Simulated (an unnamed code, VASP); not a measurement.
# Al2O3 (partly crystallised Al2O3 at 2000 K): VASP beside the unnamed code

One calculation is typed for both programs; each brings its own data sets. How far apart do they land? Of the first pair: The structure shown is the start of the unnamed-code relaxation below; VASP solves that cell, so the two are compared at the walk's first step.

Main program and level: unnamed code; plane waves, with VASP 6.6.1 beside it; RPBE.

**1. Set-up**

The cell holds 150 atoms: 60 Al and 90 O. Cell: a = 11.621 Å, b = 11.239 Å, c = 11.329 Å, α = 85.5°, β = 90.7°, γ = 87.5°. As first built, before any earlier steps moved the atoms or strained the cell (in the runner's words): 150 atoms (60 Al, 90 O) placed at random at 3 g/cm^3, melted at 5000 K for 10 ps at fixed volume with the Morse and Coulomb pair potential with partial charges (Pedone, Malavasi, Menziani, Cormack and Segre, J. Phys. Chem. B 110, 11780 (2006)). Snapshot at the end of a hold of 10 ps at 2000 K and zero pressure.

**2. The unnamed code: relaxation, RPBE**

The unnamed code runs on its PAW soft_1 files.

The two programs are compared at the cell with which this relaxation starts, whose forces are those of its first step.

Input file input.yaml:

```yaml
crystal:
  lattice:
    - [11.61834, 0.25063, -0.07708]
    - [0.24673, 11.22799, 0.4406]
    - [-0.07267, 0.43983, 11.31989]
  atoms:
    - { symbol: Al, position: [0.30991, 0.93945, 0.71555] }
    - { symbol: Al, position: [0.30509, 0.982, 0.18855] }
    - { symbol: Al, position: [0.29842, 0.65181, 0.39077] }
    - { symbol: Al, position: [0.81387, 0.95833, 0.72551] }
    - { symbol: Al, position: [0.81306, 0.9459, 0.23289] }
    - { symbol: Al, position: [0.23061, 0.4254, 0.17178] }
    - { symbol: Al, position: [0.58173, 0.28994, 0.69485] }
    - { symbol: Al, position: [0.82817, 0.21901, 0.82812] }
    - { symbol: Al, position: [0.34523, 0.21797, 0.57937] }
    - { symbol: Al, position: [0.18009, 0.79379, 0.23055] }
    - { symbol: Al, position: [0.49015, 0.78588, 0.39026] }
    - { symbol: Al, position: [0.96477, 0.78129, 0.883] }
    - { symbol: Al, position: [0.4579, 0.77012, 0.62161] }
    - { symbol: Al, position: [0.52351, 0.02815, 0.24718] }
    - { symbol: Al, position: [0.07484, 0.25263, 0.1864] }
    - { symbol: Al, position: [0.33173, 0.59909, 0.94146] }
    - { symbol: Al, position: [0.97765, 0.74779, 0.63693] }
    - { symbol: Al, position: [0.7087, 0.85254, 0.98946] }
    - { symbol: Al, position: [0.27881, 0.63802, 0.66436] }
    - { symbol: Al, position: [0.71008, 0.4926, 0.2664] }
    - { symbol: Al, position: [0.43544, 0.47817, 0.54263] }
    - { symbol: Al, position: [0.67812, 0.77972, 0.64317] }
    - { symbol: Al, position: [0.34587, 0.23846, 0.05918] }
    - { symbol: Al, position: [0.71825, 0.72128, 0.27392] }
    - { symbol: Al, position: [0.825, 0.23059, 0.56698] }
    - { symbol: Al, position: [0.32049, 0.37735, 0.80218] }
    - { symbol: Al, position: [0.19405, 0.83574, 0.96498] }
    - { symbol: Al, position: [0.96947, 0.4805, 0.27641] }
    - { symbol: Al, position: [0.07184, 0.28117, 0.69024] }
    - { symbol: Al, position: [0.44087, 0.49741, 0.26716] }
[... 114 atom lines left out ...]
    - { symbol: O, position: [0.95058, 0.64429, 0.52195] }
    - { symbol: O, position: [0.12005, 0.70818, 0.90458] }
    - { symbol: O, position: [0.38877, 0.35228, 0.19015] }
    - { symbol: O, position: [0.82863, 0.42572, 0.54078] }
    - { symbol: O, position: [0.69316, 0.6084, 0.65546] }
    - { symbol: O, position: [0.05301, 0.45099, 0.41619] }
kpoints:
  mp_grid: { grid: [1, 1, 1] }
hamiltonian:
  xc: rpbe
  pseudopotentials: { kind: paw, paw: { folder: soft_1 } }
scf:
  occupations: { method: fixed }
output:
  forces: true
  eigenvalues: true
  stress: true
relax:
  f_tol: 0.05
  max_steps: 70
```

Launch:

```bash
dft run input.yaml --threads 4 --pin off --max-ram 8192MiB --backend cpu --events-out ev --progress --plain --runs-dir out
```

Numbers of over 12 decimals in the logs are rounded to 6 here.

Output:

```text
Warning: output.stress: scf.convergence.dr2_threshold = 1e-7 eV (the SCF's general default) is looser than the 1.08e-8 eV advised for a printed stress (1e-10 eV for each atom of the cell: 150, of which 108 are counted). What an SCF threshold leaves in a stress goes as its square root, and in the free energy as the threshold itself, and one threshold admits the most on a small cell: [figures from the program's tests c [...]
Engine: dft, aarch64-unknown-linux-gnu
Pseudopotentials: kind: paw
Pseudopotential: Al, paw, valence charge 3, recommended cutoff 420 eV (normal), soft_1/Al.paw
Pseudopotential: O, paw, valence charge 6, recommended cutoff 420 eV (normal), soft_1/O.paw
Functional definition: RPBE
  parameter kappa = 0.804
  parameter beta = 0.066725
  exchange = rpbe_x(kappa = kappa, mu = beta*pi^2/3)
  correlation = pbe_c(beta = beta)
Crystal: 150 atoms, lattice volume = 1473.656 Å³
Basis set: ecut = 420 eV, 28821 PW (Γ), exchange–correlation on 160×160×160 points (8 copies of the dense FFT grid, shifted against one another)
Bands: 510, of which v1, the nominal top of the filled ones, is band 360 counted from 1 (359 counted from 0)
Symmetry: 1 space group operations
Space group: P1 (ITA 1), of the structure as read, at distance tolerance 1.1e-4 Å
k-points: 1
Non-local potential: Al, projectors of the file, l = 0: 2, l = 1: 2, l = 2: 1
Non-local potential: O, projectors of the file, l = 0: 2, l = 1: 2, l = 2: 1
PAW form: soft (Blöchl's): semilocal exchange-correlation on the pseudo side does not see the compensation charge
PAW frozen core: Al, regenerated for the run's functional, and the local potential with it (the file was generated under x = pbe(κ = 0.804, μ = 0.219515), c = pbe(β = 0.066725))
PAW frozen core: O, regenerated for the run's functional, and the local potential with it (the file was generated under x = pbe(κ = 0.804, μ = 0.219515), c = pbe(β = 0.066725))
PAW one-centre angular grid: Al, 110 points (default); XC on 64 Gauss nodes
PAW one-centre angular grid: O, 110 points (default); XC on 64 Gauss nodes
Initial density: superposition of atomic densities (chi_scale 0.1, normalization cell, long waves kept (reshape's long-wave potential 0.07 eV rms))
Initial wavefunctions: pseudopotential atomic-orbital guess
Functional: x = rpbe, c = pbe(β = 0.066725)
SCF iter   1: F=—  HF=-83913.417133 eV  |F-HF|=—  |Δ(HF+E_count)|=         —  Δρ=1.27e-1  dr2=2.39e2  ethr=3.10e-3  ⟨swp⟩=5.0  Hψ=1711  notcnv=0  defer=147
preconditioner: auto → Resta (q_TF=auto, 2.421 Å⁻¹)  ε∞=3.3  [insulator: Δε(μ)=5.435 eV  Ē_g=17.296 eV  n_scr=358 (ndim 8)  ℏωp=26.0 eV  f_vac=0.002  ε∞_Penn≈3.3]
SCF iter   2: F=—  HF=-83854.611031 eV  |F-HF|=—  |Δ(HF+E_count)|=    5.88e1  Δρ=4.46e-2  dr2=1.54e1  ethr=3.10e-3  ⟨swp⟩=3.0  Hψ=957  notcnv=0  defer=146
SCF iter   3: F=—  HF=-83853.518776 eV  |F-HF|=—  |Δ(HF+E_count)|=    1.09e0  Δρ=2.26e-2  dr2=4.99e0  ethr=2.14e-3  ⟨swp⟩=2.0  Hψ=590  notcnv=0  defer=147
SCF iter   4: F=—  HF=-83853.979822 eV  |F-HF|=—  |Δ(HF+E_count)|=   4.61e-1  Δρ=3.29e-3  dr2=1.16e-1  ethr=6.93e-4  ⟨swp⟩=3.0  Hψ=642  notcnv=0  defer=147
SCF iter   5: F=—  HF=-83854.019207 eV  |F-HF|=—  |Δ(HF+E_count)|=   3.94e-2  Δρ=1.46e-3  dr2=2.47e-2  ethr=1.61e-5  ⟨swp⟩=3.0  Hψ=882  notcnv=0  defer=148
SCF iter   6: F=—  HF=-83854.043696 eV  |F-HF|=—  |Δ(HF+E_count)|=   2.45e-2  Δρ=5.08e-4  dr2=3.92e-3  ethr=3.43e-6  ⟨swp⟩=3.0  Hψ=673  notcnv=0  defer=148
SCF iter   7: F=—  HF=-83854.050251 eV  |F-HF|=—  |Δ(HF+E_count)|=   6.56e-3  Δρ=3.21e-4  dr2=1.26e-3  ethr=5.44e-7  ⟨swp⟩=3.0  Hψ=731  notcnv=0  defer=148
SCF iter   8: F=—  HF=-83854.050682 eV  |F-HF|=—  |Δ(HF+E_count)|=   4.31e-4  Δρ=5.40e-5  dr2=5.37e-5  ethr=1.75e-7  ⟨swp⟩=2.0  Hψ=709  notcnv=0  defer=148
SCF iter   9: F=—  HF=-83854.050835 eV  |F-HF|=—  |Δ(HF+E_count)|=   1.53e-4  Δρ=3.71e-5  dr2=1.63e-5  ethr=7.46e-9  ⟨swp⟩=25.0  Hψ=3776  notcnv=0
[...]
- { symbol: Al, position: [0.468499, 0.785347, 0.871839] }
    - { symbol: Al, position: [0.094479, 0.582170, 0.032244] }
    - { symbol: Al, position: [0.059927, 0.993588, 0.331197] }
    - { symbol: Al, position: [0.573663, 0.294508, 0.180943] }
    - { symbol: Al, position: [0.596612, 0.583528, 0.030789] }
    - { symbol: Al, position: [0.314653, 0.959324, 0.465777] }
    - { symbol: Al, position: [0.563976, 0.314796, 0.932622] }
    - { symbol: Al, position: [0.820021, 0.337126, 0.069436] }
    - { symbol: Al, position: [0.056422, 0.310487, 0.938695] }
    - { symbol: Al, position: [0.573812, 0.272269, 0.443807] }
    - { symbol: Al, position: [0.972806, 0.486200, 0.548365] }
    - { symbol: Al, position: [0.840705, 0.581778, 0.904461] }
    - { symbol: Al, position: [1.000345, 0.730672, 0.389779] }
    - { symbol: Al, position: [0.699000, 0.525823, 0.530301] }
    - { symbol: Al, position: [0.216900, 0.421928, 0.434283] }
    - { symbol: Al, position: [0.830289, 0.199999, 0.315235] }
    - { symbol: Al, position: [0.496568, 0.060043, 0.941863] }
    - { symbol: O, position: [0.440311, 0.948186, 0.352340] }
    - { symbol: O, position: [0.808778, 0.836249, 0.869493] }
    - { symbol: O, position: [0.445915, 0.595039, 0.646566] }
    - { symbol: O, position: [0.329340, 0.122991, 0.456178] }
    - { symbol: O, position: [0.536876, 0.188565, 0.068078] }
    - { symbol: O, position: [0.862759, 0.037630, 0.100614] }
    - { symbol: O, position: [0.073339, 0.463647, 0.166405] }
    - { symbol: O, position: [0.690385, 0.606799, 0.899104] }
    - { symbol: O, position: [0.249423, 0.534491, 0.053891] }
    - { symbol: O, position: [0.192396, 0.283843, 0.816267] }
    - { symbol: O, position: [0.836218, 0.423023, 0.221649] }
    - { symbol: O, position: [0.562381, 0.753920, 0.747045] }
    - { symbol: O, position: [0.194806, 0.293643, 0.314517] }
    - { symbol: O, position: [0.545484, 0.181945, 0.828329] }
    - { symbol: O, position: [0.205252, 0.939372, 0.585727] }
    - { symbol: O, position: [0.190811, 0.293577, 0.548846] }
    - { symbol: O, position: [0.972241, 0.265477, 0.313351] }
    - { symbol: O, position: [0.791329, 0.834836, 0.361388] }
    - { symbol: O, position: [0.531709, 0.178661, 0.588677] }
    - { symbol: O, position: [0.465829, 0.950660, 0.832905] }
    - { symbol: O, position: [0.744013, 0.232014, 0.959918] }
    - { symbol: O, position: [0.968208, 0.268143, 0.069497] }
    - { symbol: O, position: [0.928638, 0.662685, 0.010217] }
    - { symbol: O, position: [0.527912, 0.186865, 0.314714] }
[...]
- { symbol: O, position: [0.571332, 0.775057, 0.259759] }
    - { symbol: O, position: [0.740296, 0.250141, 0.695889] }
    - { symbol: O, position: [0.953934, 0.643829, 0.520506] }
    - { symbol: O, position: [0.122073, 0.705042, 0.904370] }
    - { symbol: O, position: [0.390527, 0.349816, 0.191841] }
    - { symbol: O, position: [0.827933, 0.436594, 0.542767] }
    - { symbol: O, position: [0.690811, 0.609337, 0.653588] }
    - { symbol: O, position: [0.053343, 0.450010, 0.415799] }
```

Wall time 2.2 min (4 threads of Arm Neoverse V2, shared host); peak memory 2.2 GiB.

**3. VASP: single point, RPBE, start cell, pair 1**

The same cell, functional and mesh now go to VASP, with its own data sets.

Lines of VASP's logs that name or quote its potential files are left out.

Input file INCAR:

```
SYSTEM = Al2O3
PREC = Accurate
ENCUT = 520
EDIFF = 1E-06
NELM = 120
ISMEAR = 0
SIGMA = 0.01
LREAL = Auto
ALGO = Normal
GGA = RP
NBANDS = 465
LORBIT = 11
LWAVE = .FALSE.
LCHARG = .FALSE.
ISIF = 2
LASPH = .TRUE.
GGA_COMPAT = .FALSE.
EFERMI = MIDGAP
```

Input file POSCAR:

```
Al2O3
1.0
   11.6183400000      0.2506300000     -0.0770800000
    0.2467300000     11.2279900000      0.4406000000
   -0.0726700000      0.4398300000     11.3198900000
Al O
60 90
Direct
    0.3099073768      0.9394474690      0.7155517506
    0.3050876886      0.9820018248      0.1885483123
    0.2984226732      0.6518114434      0.3907736116
    0.8138661844      0.9583300026      0.7255099304
    0.8130629314      0.9459029955      0.2328914884
    0.2306117123      0.4253964601      0.1717813398
    0.5817317011      0.2899437981      0.6948469148
    0.8281685746      0.2190065685      0.8281212043
    0.3452320364      0.2179687906      0.5793672409
    0.1800861928      0.7937895174      0.2305532459
    0.4901527453      0.7858756584      0.3902621102
    0.9647677173      0.7812913761      0.8829968591
    0.4579019130      0.7701229213      0.6216119521
    0.5235099802      0.0281506815      0.2471798718
    0.0748397639      0.2526326962      0.1864027551
    0.3317343410      0.5990899136      0.9414588894
    0.9776512460      0.7477856798      0.6369304814
    0.7087034472      0.8525375127      0.9894618087
    0.2788057120      0.6380231592      0.6643595777
    0.7100774218      0.4925960485      0.2663979022
    0.4354368625      0.4781713111      0.5426272865
    0.6781226610      0.7797171323      0.6431711197
    0.3458726618      0.2384563383      0.0591786671
    0.7182476067      0.7212783833      0.2739220319
    0.8249981848      0.2305892916      0.5669837090
    0.3204925303      0.3773474932      0.8021760157
    0.1940486876      0.8357363881      0.9649768523
    0.9694700688      0.4804999635      0.2764089111
    0.0718421092      0.2811728090      0.6902410580
    0.4408709759      0.4974086579      0.2671602003
[... 114 atom lines left out ...]
    0.9505802184      0.6442905274      0.5219482095
    0.1200521064      0.7081811244      0.9045784909
    0.3887732040      0.3522829215      0.1901476766
    0.8286262073      0.4257190321      0.5407825255
    0.6931560409      0.6083975878      0.6554629498
    0.0530086518      0.4509857313      0.4161861638
```

Input file KPOINTS:

```
Automatic mesh
0
Gamma
1 1 1
0 0 0
```

The projector-augmented-wave data sets are Al and O (PBE family, release 64).

Launch:

```bash
export OMP_NUM_THREADS=4
mpirun -np 1 vasp_gam
```

Output:

```text
[banner, memory and clock lines left out]
running    1 mpi-ranks, on    1 nodes
[...]
Offloading initialized ...    1 GPUs detected
[...]
|                                                                             |
|               ----> ADVICE to this user running VASP <----                  |
|                                                                             |
|     You enforced a specific xc type in the INCAR file but a different       |
|     [... a line on the potential file left out ...]
|     I HOPE YOU KNOW WHAT YOU ARE DOING!                                     |
|                                                                             |

 LDA part: xc-table for (Slater+PW92), standard interpolation
 POSCAR, INCAR and KPOINTS ok, starting setup
[...]
entering main loop
       N       E                     dE             d eps       ncg     rms          rms(c)
DAV:   1     0.612278852578E+04    0.61228E+04   -0.42967E+05   938   0.155E+03
DAV:   2    -0.683095727919E+03   -0.68059E+04   -0.65838E+04  1139   0.368E+02
DAV:   3    -0.117469428424E+04   -0.49160E+03   -0.48818E+03  1108   0.103E+02
DAV:   4    -0.118302374434E+04   -0.83295E+01   -0.82965E+01  1108   0.148E+01
[...]
DAV:  17    -0.104997783974E+04    0.49029E-05   -0.38605E-05  1100   0.151E-02    0.100E-02
DAV:  18    -0.104997784015E+04   -0.41218E-06   -0.16248E-05  1076   0.702E-03    0.551E-03
DAV:  19    -0.104997783932E+04    0.82748E-06   -0.36148E-06   948   0.423E-03
   1 F= -.10499778E+04 E0= -.10499778E+04  d E =0.000000E+00
```

Parts of OUTCAR (step 3):

```text
  FREE ENERGIE OF THE ION-ELECTRON SYSTEM (eV)
  ---------------------------------------------------
  free  energy   TOTEN  =     -1049.9778393232 eV

  energy  without entropy=    -1049.9778393232  energy(sigma->0) =    -1049.97783932
```

The run ends at a pressure of -0.56 GPa, with forces up to 0.37 eV/Å.

**4. Comparison**

Known differences besides the potentials themselves: fixed occupations in the unnamed code, narrow Gaussian smearing in VASP; the cutoff is 420 eV in the unnamed code and 520 eV in VASP (PREC = Accurate, projectors in real space); the unnamed code makes its cores anew for this functional, VASP keeps those of its PBE data sets. Total energies have different zeros and are not compared.

Forces on 10 of the 150 atoms, those with the largest forces and the largest differences (eV/Å; atoms numbered as in POSCAR):

| atom | unnamed code x, y, z | VASP x, y, z |
| --- | --- | --- |
| Al3 | 0.146, 0.021, 0.094 | 0.117, 0.044, 0.091 |
| Al6 | 0.044, -0.012, 0.064 | 0.036, 0.028, 0.038 |
| Al8 | 0.169, 0.207, -0.004 | 0.170, 0.207, -0.011 |
| Al11 | -0.057, -0.101, 0.055 | -0.022, -0.082, 0.065 |
| Al20 | -0.353, -0.018, 0.114 | -0.349, -0.012, 0.116 |
| Al26 | -0.132, -0.210, 0.001 | -0.141, -0.201, 0.007 |
| Al42 | -0.324, 0.072, 0.008 | -0.310, 0.052, -0.010 |
| Al57 | -0.332, 0.087, -0.026 | -0.320, 0.089, -0.030 |
| O71 | 0.226, -0.108, -0.046 | 0.216, -0.095, -0.032 |
| O148 | 0.315, -0.068, 0.011 | 0.321, -0.052, 0.011 |

The forces differ by 11 meV/Å r.m.s., which is 14.8 % of the r.m.s. force of 0.073 eV/Å (both taken over all components).

**5. The unnamed code: relaxation, RPBE**

This run makes the geometry at which the two programs are then compared.

The structure compared here is the end of the unnamed-code relaxation.

This is the run of step 2 again, met here at its other cell.

**6. VASP: single point, RPBE, relaxed atoms in a fixed cell, pair 2**

The same cell, functional and mesh now go to VASP, with its own data sets.

Changes to INCAR since step 3:

```diff
@@ -2,3 +2,3 @@
 PREC = Accurate
-ENCUT = 520
+ENCUT = 600
 EDIFF = 1E-06
```

Input file POSCAR:

```
Al2O3
1.0
   11.6183400000      0.2506300000     -0.0770800000
    0.2467300000     11.2279900000      0.4406000000
   -0.0726700000      0.4398300000     11.3198900000
Al O
60 90
Direct
    0.3013100000      0.9402600000      0.7110700000
    0.3106500000      0.9731800000      0.1979400000
    0.2991100000      0.6518700000      0.3902700000
    0.8211500000      0.9526600000      0.7244500000
    0.8123200000      0.9461500000      0.2326700000
    0.2309100000      0.4230400000      0.1726600000
    0.5775700000      0.2890800000      0.6988100000
    0.8277000000      0.2154300000      0.8282200000
    0.3425700000      0.2170900000      0.5813300000
    0.1782200000      0.7949800000      0.2294600000
    0.4872500000      0.7904200000      0.3862000000
    0.9661000000      0.7792300000      0.8826500000
    0.4557100000      0.7688300000      0.6185900000
    0.5192700000      0.0343300000      0.2396900000
    0.0759900000      0.2503500000      0.1874300000
    0.3340700000      0.5979800000      0.9443200000
    0.9798400000      0.7452800000      0.6373200000
    0.7083400000      0.8520800000      0.9884900000
    0.2795700000      0.6369300000      0.6665100000
    0.7073000000      0.4936700000      0.2629700000
    0.4334500000      0.4768800000      0.5423000000
    0.6774800000      0.7808800000      0.6401100000
    0.3487300000      0.2359900000      0.0614700000
    0.7189600000      0.7225600000      0.2704500000
    0.8210300000      0.2745500000      0.5655700000
    0.3196300000      0.3749100000      0.8057200000
    0.1921300000      0.8345600000      0.9681900000
    0.9686800000      0.4801800000      0.2748900000
    0.0711900000      0.2804700000      0.6930500000
    0.4402000000      0.4986400000      0.2644000000
[... 114 atom lines left out ...]
    0.9539300000      0.6438300000      0.5205100000
    0.1220700000      0.7050400000      0.9043700000
    0.3905300000      0.3498200000      0.1918400000
    0.8279300000      0.4365900000      0.5427700000
    0.6908100000      0.6093400000      0.6535900000
    0.0533400000      0.4500100000      0.4158000000
```

KPOINTS is that of step 3.

Output:

```text
[banner, memory and clock lines left out]
running    1 mpi-ranks, on    1 nodes
[...]
Offloading initialized ...    1 GPUs detected
[...]
[... a notice as in an earlier step ...]

 LDA part: xc-table for (Slater+PW92), standard interpolation
 POSCAR, INCAR and KPOINTS ok, starting setup
[...]
entering main loop
       N       E                     dE             d eps       ncg     rms          rms(c)
DAV:   1     0.661377382107E+04    0.66138E+04   -0.46511E+05   938   0.174E+03
DAV:   2    -0.640616332924E+03   -0.72544E+04   -0.69966E+04  1147   0.386E+02
DAV:   3    -0.117406291387E+04   -0.53345E+03   -0.52975E+03  1100   0.108E+02
DAV:   4    -0.118333541893E+04   -0.92725E+01   -0.92351E+01  1108   0.157E+01
[...]
DAV:  17    -0.105051367120E+04    0.71570E-05   -0.55595E-05  1100   0.173E-02    0.103E-02
DAV:  18    -0.105051367180E+04   -0.60238E-06   -0.17714E-05  1084   0.733E-03    0.625E-03
DAV:  19    -0.105051367102E+04    0.77783E-06   -0.46864E-06   948   0.468E-03
   1 F= -.10505137E+04 E0= -.10505137E+04  d E =0.000000E+00
```

Parts of OUTCAR (step 6):

```text
  FREE ENERGIE OF THE ION-ELECTRON SYSTEM (eV)
  ---------------------------------------------------
  free  energy   TOTEN  =     -1050.5136710208 eV

  energy  without entropy=    -1050.5136710208  energy(sigma->0) =    -1050.51367102
```

The run ends at a pressure of -0.52 GPa, with forces up to 0.049 eV/Å.

**7. Comparison**

What differs besides the data sets and the points named for the pairs above, as far as they apply: the cutoff is 420 eV in the unnamed code and 600 eV in VASP (PREC = Accurate, projectors in real space). Total energies have different zeros and are not compared.

The two programs side by side:

| quantity | unnamed code | VASP | difference |
| --- | --- | --- | --- |
| pressure (GPa) | 0.27 | -0.52 | +0.79 |
| gap on the k mesh (eV) | 3.345 | 3.325 | +0.021 |

The largest component of a force difference here is 39 meV/Å. A gap on the mesh is an upper bound, since the band edges may lie between its points.

**8. Summary of results**

| Quantity | Value |
| --- | --- |
| r.m.s. force difference (single point, RPBE, start cell, pair 1) | 11 meV/Å |
| difference in gap on the k mesh (single point, RPBE, relaxed atoms in a fixed cell, pair 2) | 0.021 eV |
| r.m.s. force difference (single point, RPBE, relaxed atoms in a fixed cell, pair 2) | 11 meV/Å |
| difference in pressure (single point, RPBE, relaxed atoms in a fixed cell, pair 2) | 0.79 GPa |

**Reading.** The r.m.s. force difference is 11 meV/Å (single point, RPBE, relaxed atoms in a fixed cell, pair 2), within the 12 meV/Å picked in this series as the mark of a large difference. How closely two codes agree says nothing of how well the functional describes the real material.

[Lines on the potential files, build, host, timing and source positions are cut from VASP's logs without a mark.]

[Logs are printed without paths, hosts, clocks, repeated set-up lines and the standing remarks that a program may print on its own settings, such as how far it seeks lower states.]

[Hosts, paths, dates, database ids (printed as entryN), source tags and the programs' standing remarks are cut or masked in the printed files.]

[VASP runs that did not converge can be left out without a line of their own.]
